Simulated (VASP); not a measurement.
# Cu3Sn (P6_3/mmc) in VASP: single point with PBEsol

Aim: the single point of Cu3Sn with PBEsol.

All numbers are computed with VASP 6.6.1; they aren't measurements. Logs are shortened: lines on timing, memory, paths and dates and some standing lists are left out, and cuts for length are marked.

## 1. The cell of the first run

The structure is hexagonal, space group P6_3/mmc (No. 194). Conventional cell: a = 5.890 Å, b = 5.890 Å, c = 4.292 Å, α = 90.00°, β = 90.00°, γ = 120.00°. Cu (site symmetry mm2) has 8 Cu at 2.67 to 3.13 Å and 4 Sn at 2.81 to 2.95 Å within 3.5 Å. Sn (site symmetry -6m2) has 12 Cu at 2.81 to 2.95 Å within 3.7 Å.

## 2. Single point, PBEsol (strain +0.080 along x and y, +0.000 along z)

File INCAR:

```
PREC = Accurate
ENCUT = 600
EDIFF = 1E-6
ISMEAR = 0
SIGMA = 0.15
LREAL = False
LASPH = True
NELM = 120
ALGO = Normal
ISIF = 2
LWAVE = False
LCHARG = False
GGA = PS
NBANDS = 57
GGA_COMPAT = False
```

File KPOINTS:

```
Automatic mesh
0
Gamma
  12 12 10
```

File POSCAR:

```
Cu3Sn
1.0
    5.8901974294      0.0000000000      0.0000000000
   -2.9450987147      5.1010606072      0.0000000000
    0.0000000000      0.0000000000      4.2924096101
Cu Sn
6 2
Direct
    0.1561243544      0.8438756456      0.7500000000
    0.3122487087      0.1561243544      0.2500000000
    0.8438756456      0.6877512913      0.2500000000
    0.1561243544      0.3122487087      0.7500000000
    0.6877512913      0.8438756456      0.7500000000
    0.8438756456      0.1561243544      0.2500000000
    0.3333333333      0.6666666667      0.2500000000
    0.6666666667      0.3333333333      0.7500000000
```

Potentials or basis: VASP PAW PBE potentials, release 64 (Cu, Sn_d).

Run with:

```bash
> cat potpaw_PBE.64/Cu/POTCAR potpaw_PBE.64/Sn_d/POTCAR > POTCAR
> mpirun -np 1 vasp_std > vasp.out
```

OUTCAR:

```text
PREC = Accurate
   ENCUT = 600
   EDIFF = 1E-6
   ISMEAR = 0
   LREAL = False
   LASPH = True
   NELM = 120
   ISIF = 2
   GGA = PS

 ion  position               nearest neighbor table
   1  0.156  0.844  0.750-   3 2.67   3 2.67   2 2.67   2 2.67   5 2.76   4 2.76   7 2.81   7 2.81
                             8 2.95   8 2.95
   2  0.312  0.156  0.250-   4 2.67   4 2.67   1 2.67   1 2.67   6 2.76   3 2.76   8 2.81   8 2.81
                             7 2.95   7 2.95
   3  0.844  0.688  0.250-   5 2.67   5 2.67   1 2.67   1 2.67   2 2.76   6 2.76   8 2.81   8 2.81
                             7 2.95   7 2.95
   4  0.156  0.312  0.750-   2 2.67   2 2.67   6 2.67   6 2.67   5 2.76   1 2.76   7 2.81   7 2.81
                             8 2.95   8 2.95
   5  0.688  0.844  0.750-   3 2.67   3 2.67   6 2.67   6 2.67   1 2.76   4 2.76   7 2.81   7 2.81
                             8 2.95   8 2.95
   6  0.844  0.156  0.250-   4 2.67   4 2.67   5 2.67   5 2.67   2 2.76   3 2.76   8 2.81   8 2.81
                             7 2.95   7 2.95
   7  0.333  0.667  0.250-   1 2.81   1 2.81   5 2.81   5 2.81   4 2.81   4 2.81   3 2.95   3 2.95
                             2 2.95   6 2.95   6 2.95   2 2.95
   8  0.667  0.333  0.750-   6 2.81   6 2.81   2 2.81   2 2.81   3 2.81   3 2.81   4 2.95   4 2.95
                             5 2.95   1 2.95   1 2.95   5 2.95

  LATTYP: Found a hexagonal cell.
 ALAT       =     5.8901974294
 C/A-ratio  =     0.7287378159

  Lattice vectors:

 A1 = (   5.8901974294,   0.0000000000,   0.0000000000)
 A2 = (  -2.9450987147,   5.1010606072,   0.0000000000)
 A3 = (   0.0000000000,   0.0000000000,   4.2924096101)

Analysis of symmetry for initial positions (statically):
=====================================================================
 Subroutine PRICEL returns:
 Original cell was already a primitive cell.

 Routine SETGRP: Setting up the symmetry group for a
 hexagonal supercell.

 Subroutine GETGRP returns: Found 24 space group operations
 (whereof 12 operations were pure point group operations)
 out of a pool of 24 trial point group operations.

The static configuration has the point symmetry D_3d.
 The point group associated with its full space group is D_6h.

Analysis of symmetry for dynamics (positions and initial velocities):
=====================================================================
 Subroutine PRICEL returns:
 Original cell was already a primitive cell.

 Routine SETGRP: Setting up the symmetry group for a
 hexagonal supercell.

 Subroutine GETGRP returns: Found 24 space group operations
 (whereof 12 operations were pure point group operations)
 out of a pool of 24 trial point group operations.

The dynamic configuration has the point symmetry D_3d.
 The point group associated with its full space group is D_6h.

 Subroutine INISYM returns: Found 24 space group operations
 (whereof 12 operations are pure point group operations),
 and found     1 'primitive' translations

----------------------------------------------------------------------------------------

                                     Primitive cell

  volume of cell :     128.9708

  direct lattice vectors                    reciprocal lattice vectors
     5.890197429  0.000000000  0.000000000     0.169773596  0.098018831  0.000000000
    -2.945098715  5.101060607  0.000000000     0.000000000  0.196037663  0.000000000
     0.000000000  0.000000000  4.292409610     0.000000000  0.000000000  0.232969379

  length of vectors
     5.890197429  5.890197429  4.292409610     0.196037663  0.196037663  0.232969379

  position of ions in fractional coordinates (direct lattice)
     0.156124354  0.843875646  0.750000000
     0.312248709  0.156124354  0.250000000
     0.843875646  0.687751291  0.250000000
     0.156124354  0.312248709  0.750000000
     0.687751291  0.843875646  0.750000000
     0.843875646  0.156124354  0.250000000
     0.333333333  0.666666667  0.250000000
     0.666666667  0.333333333  0.750000000

  ion indices of the primitive-cell ions
   primitive index   ion index
                 1           1
                 2           2
                 3           3
                 4           4
                 5           5
                 6           6
                 7           7
                 8           8

----------------------------------------------------------------------------------------

 KPOINTS: Automatic mesh

Automatic generation of k-mesh.
 Grid dimensions read from file:
 generate k-points for:   12   12   10

 Generating k-lattice:

  Cartesian coordinates                     Fractional coordinates (reciprocal lattice)
     0.014147800  0.008168236  0.000000000     0.083333333  0.000000000  0.000000000
     0.000000000  0.016336472  0.000000000     0.000000000  0.083333333  0.000000000
     0.000000000  0.000000000  0.023296938     0.000000000  0.000000000  0.100000000

  Length of vectors
     0.016336472  0.016336472  0.023296938

  Shift w.r.t. Gamma in fractional coordinates (k-lattice)
     0.000000000  0.000000000  0.000000000

 Subroutine IBZKPT returns following result:
 ===========================================

 Found    114 irreducible k-points:

 Following reciprocal coordinates:
            Coordinates               Weight
  0.000000  0.000000  0.000000      1.000000
  0.083333  0.000000  0.000000      6.000000
  0.166667  0.000000  0.000000      6.000000
  0.250000 -0.000000  0.000000      6.000000
  0.333333 -0.000000  0.000000      6.000000
  0.416667 -0.000000  0.000000      6.000000
[... 16 lines left out ...]
  0.250000 -0.000000  0.100000     12.000000
  0.333333 -0.000000  0.100000     12.000000
 [... further k-points ...]
   k-points           NKPTS =    114   k-points in BZ     NKDIM =    114   number of bands    NBANDS=     57
   number of dos      NEDOS =    301   number of ions     NIONS =      8
   total plane-waves  NPLWV =  82944
   dimension x,y,z NGX =    48 NGY =   48 NGZ =   36
   dimension x,y,z NGXF=    96 NGYF=   96 NGZF=   72
   ions per type =               6   2
   NGX,Y,Z   is equivalent  to a cutoff of  13.55, 13.55, 13.94 a.u.
   NGXF,Y,Z  is equivalent  to a cutoff of  27.10, 27.10, 27.89 a.u.
 SYSTEM =  unknown system
   PREC   = accura    normal or accurate (medium, high low for compatibility)
   ISTART =      0    job   : 0-new  1-cont  2-samecut
   ICHARG =      2    charge: 1-file 2-atom 10-const
   ISPIN  =      1    spin polarized calculation?
   LNONCOLLINEAR =      F non collinear calculations
   LSORBIT =      F    spin-orbit coupling
   LASPH  =      T    aspherical Exc in radial PAW
   ENCUT  =  600.0 eV  44.10 Ry    6.64 a.u.  11.76 11.76  8.57*2*pi/ulx,y,z
   NELM   =    120;   NELMIN=  2; NELMDL= -5     # of ELM steps
   EDIFF  = 0.1E-05   stopping-criterion for ELM
   LREAL  =      F    real-space projection
   EDIFFG = 0.1E-04   stopping-criterion for IOM
   NSW    =      0    number of steps for IOM
   IBRION =     -1    ionic relax: 0-MD 1-quasi-New 2-CG
   NFREE  =      0    steps in history (QN), initial steepest desc. (CG)
   ISIF   =      2    stress and relaxation
   ISYM   =      2    0-nonsym 1-usesym 2-fastsym
   POTIM  = 0.5000    time-step for ionic-motion
   TEBEG  =    0.0;   TEEND  =   0.0 temperature during run
   PSTRESS=    0.0 pullay stress
   NELECT =      94.0000    total number of electrons
   NUPDOWN=      -1.0000    fix difference up-down
   EMIN   =  10.00;   EMAX   =-10.00  energy-range for DOS
   EFERMI =   0.00;   METHOD = LEGACY
   ISMEAR =     0;   SIGMA  =   0.15  broadening in eV -4-tet -1-fermi 0-gaus
   EFERMI_NEDOS =   21; number of points for ismear=-14 and -15
   IALGO  =     38    algorithm
   IMIX   =      4    mixing-type and parameters
     AMIX     =   0.40;   BMIX     =  1.00
     AMIX_MAG =   1.60;   BMIX_MAG =  1.00
  volume/ion in A,a.u.               =      16.12       108.79
  Fermi-wavevector in a.u.,A,eV,Ry     =   1.473286  2.784106 29.532405  2.170571
  Thomas-Fermi vector in A             =   2.588197
   LORBIT       =      0    0 simple, 1 ext, 2 COOP (PROOUT), +10 PAW based schemes
   GGA     = PS    functional components
   LHFCALC =     F    Hartree Fock is set to
   AEXX    =    0.0000 exact exchange contribution
   IVDW    =     0    specifies the selected vdW correction
   LEPSILON=     F    determine dielectric tensor
   LRPA    =     F    only Hartree local field effects (RPA)
 non-spin polarized calculation
 Gauss-broadening in eV      SIGMA  =   0.15
  energy-cutoff  :      600.00
  volume of cell :      128.97
 maximum number of plane-waves:      4367
 NGX is ok and might be reduce to    48
   NGX = 23   NGY = 23   NGZ = 17

 number of electron      93.9999888 magnetization

 Free energy of the ion-electron system (eV)
  ---------------------------------------------------
  ext. energy  EPLUGINS =         0.00000000
  ---------------------------------------------------
  free energy    TOTEN  =       -33.66249245 eV

  energy without entropy =      -33.63729120  energy(sigma->0) =      -33.64989183

 E-fermi :   7.3148     XC(G=0): -11.7607

 val. band max:        7.3147305252   @ k =   0.4167   0.1667   0.0000
 cond. band min:       7.3205445995   @ k =   0.1667   0.0000   0.0000
 fundamental gap:      0.0058140742
 Fermi energy:         7.3148413570

 k-point     1 :       0.0000    0.0000    0.0000
  band No.  band energies     occupation
      1     -13.9351      2.00000
      2     -13.9351      2.00000
      3     -13.9334      2.00000
      4     -13.9327      2.00000
      5     -13.9327      2.00000
      6     -13.9283      2.00000
[... 49 lines left out ...]
     56      13.1833      0.00000
     57      14.3009      0.00000

 k-point     2 :       0.0833    0.0000    0.0000
  band No.  band energies     occupation
      1     -13.9352      2.00000
      2     -13.9348      2.00000
      3     -13.9339      2.00000
      4     -13.9336      2.00000
      5     -13.9326      2.00000
      6     -13.9276      2.00000
[... 49 lines left out ...]
     56      13.0546      0.00000
     57      14.1796      0.00000

 k-point     3 :       0.1667    0.0000    0.0000
  band No.  band energies     occupation
      1     -13.9356      2.00000
      2     -13.9352      2.00000
      3     -13.9350      2.00000
      4     -13.9339      2.00000
      5     -13.9317      2.00000
      6     -13.9261      2.00000
[... 1194 lines left out ...]
      1     -13.9386      2.00000
      2     -13.9377      2.00000
      3     -13.9348      2.00000
      4     -13.9321      2.00000
      5     -13.9286      2.00000
      6     -13.9247      2.00000
[... 49 lines left out ...]
     56      13.0967      0.00000
     57      13.1066      0.00000

 k-point    24 :       0.3333   -0.0000    0.1000
  band No.  band energies     occupation
      1     -13.9386      2.00000
      2     -13.9378      2.00000
      3     -13.9357      2.00000
      4     -13.9310      2.00000
      5     -13.9270      2.00000
      6     -13.9241      2.00000
[... 49 lines left out ...]
     56      13.1713      0.00000
     57      13.1929      0.00000

 [... further k-points ...]
[... 5 lines left out ...]
  --------------------------------------------------------------------------------------
  -------------------------------------------------------------------------------------
  Total      -10.9580864    -10.9580864     -9.3952551     -0.0000000     -0.0000000      0.0000000
  in kB     -136.1299888   -136.1299888   -116.7152659     -0.0000000     -0.0000000      0.0000000
  external PRESSURE =    -129.6584145 kB  Pullay stress =       0.0000000 kB

 VOLUME and BASIS-vectors are now :
 -----------------------------------------------------------------------------
  energy-cutoff  :      600.00
  volume of cell :      128.97
      direct lattice vectors                 reciprocal lattice vectors
     5.890197429  0.000000000  0.000000000     0.169773596  0.098018831  0.000000000
    -2.945098715  5.101060607  0.000000000     0.000000000  0.196037663  0.000000000
     0.000000000  0.000000000  4.292409610     0.000000000  0.000000000  0.232969379

 POSITION                                       TOTAL-FORCE (eV/Angst)
 -----------------------------------------------------------------------------------
     -1.56569      4.30466      3.21931        -0.235772      0.136123      0.000000
      1.37940      0.79640      1.07310        -0.235772     -0.136123     -0.000000
      2.94510      3.50826      1.07310        -0.000000      0.272246     -0.000000
      0.00000      1.59280      3.21931        -0.000000     -0.272246      0.000000
      1.56569      4.30466      3.21931         0.235772      0.136123      0.000000
      4.51079      0.79640      1.07310         0.235772     -0.136123     -0.000000
     -0.00000      3.40071      1.07310        -0.000000      0.000000      0.000000
      2.94510      1.70035      3.21931        -0.000000     -0.000000      0.000000
 -----------------------------------------------------------------------------------
    total drift:                               -0.000000      0.000000     -0.000000

  FREE ENERGIE OF THE ION-ELECTRON SYSTEM (eV)
  ---------------------------------------------------
  free  energy   TOTEN  =       -33.6624924531 eV

  energy  without entropy=      -33.6372911978  energy(sigma->0) =      -33.64989183
```

Wall time 28 min (1 thread of Intel Xeon 8259CL, shared host); peak memory 0.83 GiB.

Results:

```
Free energy            : -33.6625 eV
Pressure               : -13.0 GPa
Largest force          : 0.272 eV/Å
Band gap on the k mesh : zero (bands 47 and 48 overlap by 2.65 eV)
```

Forces in eV/Å, atoms in the order of the input:
```
Cu  -0.236  0.136  0.000
Cu  -0.236 -0.136  0.000
Cu   0.000  0.272  0.000
Cu   0.000 -0.272  0.000
Cu   0.236  0.136  0.000
Cu   0.236 -0.136  0.000
Sn   0.000  0.000  0.000
Sn   0.000  0.000  0.000
```

Levels at points of the mesh, in eV from the Fermi level:
| k point | band 44 | band 45 | band 46 | band 47 | band 48 | band 49 | band 50 | band 51 |
| --- | --- | --- | --- | --- | --- | --- | --- | --- |
| (0.00, 0.00, 0.00) | -1.77 | -1.55 | -1.55 | -0.99 | -0.99 | 1.56 | 3.01 | 4.57 |
| (0.50, 0.00, 0.00) | -1.67 | 0.70 | 0.74 | 0.77 | 0.97 | 1.24 | 2.48 | 2.77 |
| (0.00, 0.00, 0.50) | -1.59 | -1.48 | -1.48 | -1.48 | -1.48 | 0.29 | 0.29 | 1.50 |
| (0.50, 0.00, 0.50) | -2.00 | -1.30 | -1.30 | -1.15 | -1.15 | 3.28 | 3.28 | 3.83 |

Caveat: the cell differs from its parent crystal (strain +0.080 along x and y, +0.000 along z); the cell stands under tension; the PAW data sets were made with another functional, which shifts forces and pressure a little; spin-orbit coupling is left out, which moves the levels of the heavy elements.
